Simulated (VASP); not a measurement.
# HgMo3 (I4/mmm) in VASP: single point with PBE

Aim: the single point of HgMo3 with PBE.

Program: VASP 6.6.1. These are calculated values, not measurements. Logs are shortened: lines on timing, memory, paths and dates and some standing lists are left out, and cuts for length are marked.

### Step 1. The cell of the first run

The structure is tetragonal, space group I4/mmm (No. 139). The conventional cell has a = 4.326 Å, b = 4.326 Å, c = 8.173 Å, α = 90.00°, β = 90.00°, γ = 90.00°. Hg (site symmetry 4/mmm) has 12 Mo at 2.98 to 3.06 Å within 3.9 Å. Mo (site symmetry -4m2) has 4 Hg at 2.98 Å and 8 Mo at 2.98 to 3.06 Å within 3.9 Å. Within 3.9 Å of Mo (site symmetry 4/mmm) lie 8 Mo at 2.98 Å and 4 Hg at 3.06 Å.

### Step 2. Single point, PBE (Pd replaced by Mo, lengths x 1.049, strained)

INCAR reads:

```
ALGO = Normal ; EDIFF = 1E-6
ENCUT = 520 ; GGA = PE
ISIF = 2 ; ISMEAR = 0
LASPH = True ; LCHARG = False
LREAL = False ; LWAVE = False
NBANDS = 35 ; NELM = 100
PREC = Accurate ; SIGMA = 0.1
```

KPOINTS reads:

```
k-points
0
Gamma
  6 6 6
```

POSCAR reads:

```
HgMo3
1.0
   -2.1631187060      2.1631187060      4.0865183101
    2.1631187060     -2.1631187060      4.0865183101
    2.1631187060      2.1631187060     -4.0865183101
Hg Mo
1 3
Direct
    0.0000000000      0.0000000000      0.0000000000
    0.7500000000      0.2500000000      0.5000000000
    0.2500000000      0.7500000000      0.5000000000
    0.5000000000      0.5000000000      0.0000000000
```

Potentials or basis: VASP PAW PBE potentials, release 64 (Hg, Mo_sv).

Launch:

```bash
> cat potpaw_PBE.64/Hg/POTCAR potpaw_PBE.64/Mo_sv/POTCAR > POTCAR
> mpirun -np 1 vasp_std > vasp.out
```

OUTCAR:

```text
EDIFF = 1E-6
   ENCUT = 520
   GGA = PE
   ISIF = 2
   ISMEAR = 0
   LASPH = True
   LREAL = False
   NELM = 100
   PREC = Accurate

 ion  position               nearest neighbor table
   1  0.000  0.000  0.000-   2 2.98   3 2.98   2 2.98   3 2.98   2 2.98   3 2.98   2 2.98   3 2.98
                             4 3.06   4 3.06   4 3.06   4 3.06
   2  0.750  0.250  0.500-   4 2.98   1 2.98   1 2.98   4 2.98   1 2.98   4 2.98   4 2.98   1 2.98
                             3 3.06   3 3.06   3 3.06   3 3.06
   3  0.250  0.750  0.500-   1 2.98   4 2.98   1 2.98   4 2.98   1 2.98   4 2.98   1 2.98   4 2.98
                             2 3.06   2 3.06   2 3.06   2 3.06
   4  0.500  0.500  0.000-   3 2.98   2 2.98   2 2.98   3 2.98   2 2.98   3 2.98   3 2.98   2 2.98
                             1 3.06   1 3.06   1 3.06   1 3.06

  LATTYP: Found a body centered tetragonal cell.
 ALAT       =     4.3262374120
 C/A-ratio  =     1.8891789428

  Lattice vectors:

 A1 = (  -2.1631187060,   2.1631187060,   4.0865183101)
 A2 = (   2.1631187060,  -2.1631187060,   4.0865183101)
 A3 = (   2.1631187060,   2.1631187060,  -4.0865183101)

Analysis of symmetry for initial positions (statically):
=====================================================================
 Subroutine PRICEL returns:
 Original cell was already a primitive cell.

 Routine SETGRP: Setting up the symmetry group for a
 body centered tetragonal supercell.

 Subroutine GETGRP returns: Found 16 space group operations
 (whereof 16 operations were pure point group operations)
 out of a pool of 16 trial point group operations.

The static configuration has the point symmetry D_4h.

Analysis of symmetry for dynamics (positions and initial velocities):
=====================================================================
 Subroutine PRICEL returns:
 Original cell was already a primitive cell.

 Routine SETGRP: Setting up the symmetry group for a
 body centered tetragonal supercell.

 Subroutine GETGRP returns: Found 16 space group operations
 (whereof 16 operations were pure point group operations)
 out of a pool of 16 trial point group operations.

The dynamic configuration has the point symmetry D_4h.

 Subroutine INISYM returns: Found 16 space group operations
 (whereof 16 operations are pure point group operations),
 and found     1 'primitive' translations

----------------------------------------------------------------------------------------

                                     Primitive cell

  volume of cell :      76.4846

  direct lattice vectors                    reciprocal lattice vectors
    -2.163118706  2.163118706  4.086518310     0.000000000  0.231147740  0.122353545
     2.163118706 -2.163118706  4.086518310     0.231147740  0.000000000  0.122353545
     2.163118706  2.163118706 -4.086518310     0.231147740  0.231147740  0.000000000

  length of vectors
     5.104683827  5.104683827  5.104683827     0.261533301  0.261533301  0.326892269

  position of ions in fractional coordinates (direct lattice)
     0.000000000  0.000000000  0.000000000
     0.750000000  0.250000000  0.500000000
     0.250000000  0.750000000  0.500000000
     0.500000000  0.500000000  0.000000000

  ion indices of the primitive-cell ions
   primitive index   ion index
                 1           1
                 2           2
                 3           3
                 4           4

----------------------------------------------------------------------------------------

 KPOINTS: k-points

Automatic generation of k-mesh.
 Grid dimensions read from file:
 generate k-points for:    6    6    6

 Generating k-lattice:

  Cartesian coordinates                     Fractional coordinates (reciprocal lattice)
     0.000000000  0.038524623  0.020392257     0.166666667  0.000000000 -0.000000000
     0.038524623  0.000000000  0.020392257     0.000000000  0.166666667 -0.000000000
     0.038524623  0.038524623  0.000000000     0.000000000  0.000000000  0.166666667

  Length of vectors
     0.043588883  0.043588883  0.054482045

  Shift w.r.t. Gamma in fractional coordinates (k-lattice)
     0.000000000  0.000000000  0.000000000

 Subroutine IBZKPT returns following result:
 ===========================================

 Found     30 irreducible k-points:

 Following reciprocal coordinates:
            Coordinates               Weight
  0.000000  0.000000  0.000000      1.000000
  0.166667 -0.000000  0.000000      8.000000
  0.333333  0.000000 -0.000000      8.000000
  0.500000 -0.000000  0.000000      4.000000
  0.166667  0.166667  0.000000      8.000000
  0.333333  0.166667  0.000000     16.000000
[... 16 lines left out ...]
 -0.333333 -0.333333  0.166667      8.000000
 -0.166667 -0.333333  0.166667      8.000000
 [... further k-points ...]
   k-points           NKPTS =     30   k-points in BZ     NKDIM =     30   number of bands    NBANDS=     35
   number of dos      NEDOS =    301   number of ions     NIONS =      4
   total plane-waves  NPLWV =  64000
   dimension x,y,z NGX =    40 NGY =   40 NGZ =   40
   dimension x,y,z NGXF=    80 NGYF=   80 NGZF=   80
   ions per type =               1   3
   NGX,Y,Z   is equivalent  to a cutoff of  13.03, 13.03, 13.03 a.u.
   NGXF,Y,Z  is equivalent  to a cutoff of  26.05, 26.05, 26.05 a.u.
 SYSTEM =  unknown system
   PREC   = accura    normal or accurate (medium, high low for compatibility)
   ISTART =      0    job   : 0-new  1-cont  2-samecut
   ICHARG =      2    charge: 1-file 2-atom 10-const
   ISPIN  =      1    spin polarized calculation?
   LNONCOLLINEAR =      F non collinear calculations
   LSORBIT =      F    spin-orbit coupling
   LASPH  =      T    aspherical Exc in radial PAW
   ENCUT  =  520.0 eV  38.22 Ry    6.18 a.u.   9.49  9.49  9.49*2*pi/ulx,y,z
   NELM   =    100;   NELMIN=  2; NELMDL= -5     # of ELM steps
   EDIFF  = 0.1E-05   stopping-criterion for ELM
   LREAL  =      F    real-space projection
   EDIFFG = 0.1E-04   stopping-criterion for IOM
   NSW    =      0    number of steps for IOM
   IBRION =     -1    ionic relax: 0-MD 1-quasi-New 2-CG
   NFREE  =      0    steps in history (QN), initial steepest desc. (CG)
   ISIF   =      2    stress and relaxation
   ISYM   =      2    0-nonsym 1-usesym 2-fastsym
   POTIM  = 0.5000    time-step for ionic-motion
   TEBEG  =    0.0;   TEEND  =   0.0 temperature during run
   PSTRESS=    0.0 pullay stress
   NELECT =      54.0000    total number of electrons
   NUPDOWN=      -1.0000    fix difference up-down
   EMIN   =  10.00;   EMAX   =-10.00  energy-range for DOS
   EFERMI =   0.00;   METHOD = LEGACY
   ISMEAR =     0;   SIGMA  =   0.10  broadening in eV -4-tet -1-fermi 0-gaus
   EFERMI_NEDOS =   21; number of points for ismear=-14 and -15
   IALGO  =     38    algorithm
   IMIX   =      4    mixing-type and parameters
     AMIX     =   0.40;   BMIX     =  1.00
     AMIX_MAG =   1.60;   BMIX_MAG =  1.00
  volume/ion in A,a.u.               =      19.12       129.04
  Fermi-wavevector in a.u.,A,eV,Ry     =   1.457744  2.754737 28.912633  2.125019
  Thomas-Fermi vector in A             =   2.574510
   LORBIT       =      0    0 simple, 1 ext, 2 COOP (PROOUT), +10 PAW based schemes
   GGA     = PE    functional components
   LHFCALC =     F    Hartree Fock is set to
   AEXX    =    0.0000 exact exchange contribution
   IVDW    =     0    specifies the selected vdW correction
   LEPSILON=     F    determine dielectric tensor
   LRPA    =     F    only Hartree local field effects (RPA)
 non-spin polarized calculation
 Gauss-broadening in eV      SIGMA  =   0.10
  energy-cutoff  :      520.00
  volume of cell :       76.48
 maximum number of plane-waves:      2084
 NGX is ok and might be reduce to    40
   NGX = 19   NGY = 19   NGZ = 19

 number of electron      53.9999999 magnetization

 Free energy of the ion-electron system (eV)
  ---------------------------------------------------
  ext. energy  EPLUGINS =         0.00000000
  ---------------------------------------------------
  free energy    TOTEN  =       -30.24698405 eV

  energy without entropy =      -30.22841915  energy(sigma->0) =      -30.23770160

 E-fermi :   8.2105     XC(G=0): -12.2303

 val. band max:        8.2022630173   @ k =  -0.3333  -0.3333   0.1667
 cond. band min:       8.2145418722   @ k =   0.5000   0.5000   0.1667
 fundamental gap:      0.0122788549
 Fermi energy:         8.2105405806

 k-point     1 :       0.0000    0.0000    0.0000
  band No.  band energies     occupation
      1     -52.8774      2.00000
      2     -52.8072      2.00000
      3     -52.6468      2.00000
      4     -27.0813      2.00000
      5     -26.9963      2.00000
      6     -26.9963      2.00000
[... 27 lines left out ...]
     34      11.2162      0.00000
     35      12.8048      0.00000

 k-point     2 :       0.1667   -0.0000    0.0000
  band No.  band energies     occupation
      1     -52.8713      2.00000
      2     -52.8110      2.00000
      3     -52.6491      2.00000
      4     -27.0750      2.00000
      5     -26.9860      2.00000
      6     -26.9851      2.00000
[... 27 lines left out ...]
     34      11.9541      0.00000
     35      12.5571      0.00000

 k-point     3 :       0.3333    0.0000   -0.0000
  band No.  band energies     occupation
      1     -52.8559      2.00000
      2     -52.8214      2.00000
      3     -52.6541      2.00000
      4     -27.0497      2.00000
      5     -26.9868      2.00000
      6     -26.9607      2.00000
[... 27 lines left out ...]
     34      11.6567      0.00000
     35      12.2194      0.00000
[... 723 lines left out ...]
 k-point    23 :      -0.3333   -0.3333    0.1667
  band No.  band energies     occupation
      1     -52.8588      2.00000
      2     -52.8145      2.00000
      3     -52.6582      2.00000
      4     -27.0688      2.00000
      5     -27.0093      2.00000
      6     -26.9903      2.00000
[... 27 lines left out ...]
     34      10.9217      0.00000
     35      11.7171      0.00000

 k-point    24 :      -0.1667   -0.3333    0.1667
  band No.  band energies     occupation
      1     -52.8658      2.00000
      2     -52.8112      2.00000
      3     -52.6546      2.00000
      4     -27.0321      2.00000
      5     -27.0283      2.00000
      6     -27.0258      2.00000
[... 27 lines left out ...]
     34      10.8352      0.00000
     35      12.2720      0.00000

 [... further k-points ...]

------------------------ aborting loop because EDIFF is reached ----------------------------------------

  FORCE on cell =-STRESS in cart. coord.  units (eV):
  Direction    XX          YY          ZZ          XY          YZ          ZX
  --------------------------------------------------------------------------------------
  -------------------------------------------------------------------------------------
  Total      -10.3474843    -10.3474843     -9.0100652      0.0000000     -0.0000000      0.0000000
  in kB     -216.7560416   -216.7560416   -188.7401823      0.0000000     -0.0000000      0.0000000
  external PRESSURE =    -207.4174218 kB  Pullay stress =       0.0000000 kB

 VOLUME and BASIS-vectors are now :
 -----------------------------------------------------------------------------
  energy-cutoff  :      520.00
  volume of cell :       76.48
      direct lattice vectors                 reciprocal lattice vectors
    -2.163118706  2.163118706  4.086518310     0.000000000  0.231147740  0.122353545
     2.163118706 -2.163118706  4.086518310     0.231147740  0.000000000  0.122353545
     2.163118706  2.163118706 -4.086518310     0.231147740  0.231147740  0.000000000

 POSITION                                       TOTAL-FORCE (eV/Angst)
 -----------------------------------------------------------------------------------
      0.00000      0.00000      0.00000        -0.000000      0.000000      0.000000
      0.00000      2.16312      2.04326         0.000000      0.000000     -0.000000
      2.16312      0.00000      2.04326        -0.000000     -0.000000      0.000000
      0.00000      0.00000      4.08652        -0.000000      0.000000      0.000000
 -----------------------------------------------------------------------------------
    total drift:                               -0.000000     -0.000000      0.000000

  FREE ENERGIE OF THE ION-ELECTRON SYSTEM (eV)
  ---------------------------------------------------
  free  energy   TOTEN  =       -30.2469840514 eV

  energy  without entropy=      -30.2284191480  energy(sigma->0) =      -30.23770160
```

It took 69 s on 1 thread of Intel Xeon Platinum 8488C (Sapphire Rapids), shared host; peak memory 0.27 GiB.

Results:

```yaml
Free_energy: -30.2470 eV
Pressure: -20.7 GPa
Band_gap_on_the_k_mesh: zero (bands 27 and 28 overlap by 1.43 eV)
```

Caveat: the cell differs from its parent crystal (Pd replaced by Mo, lengths x 1.049, strained); the cell stands under tension; spin-orbit coupling is left out, which moves the levels of the heavy elements.
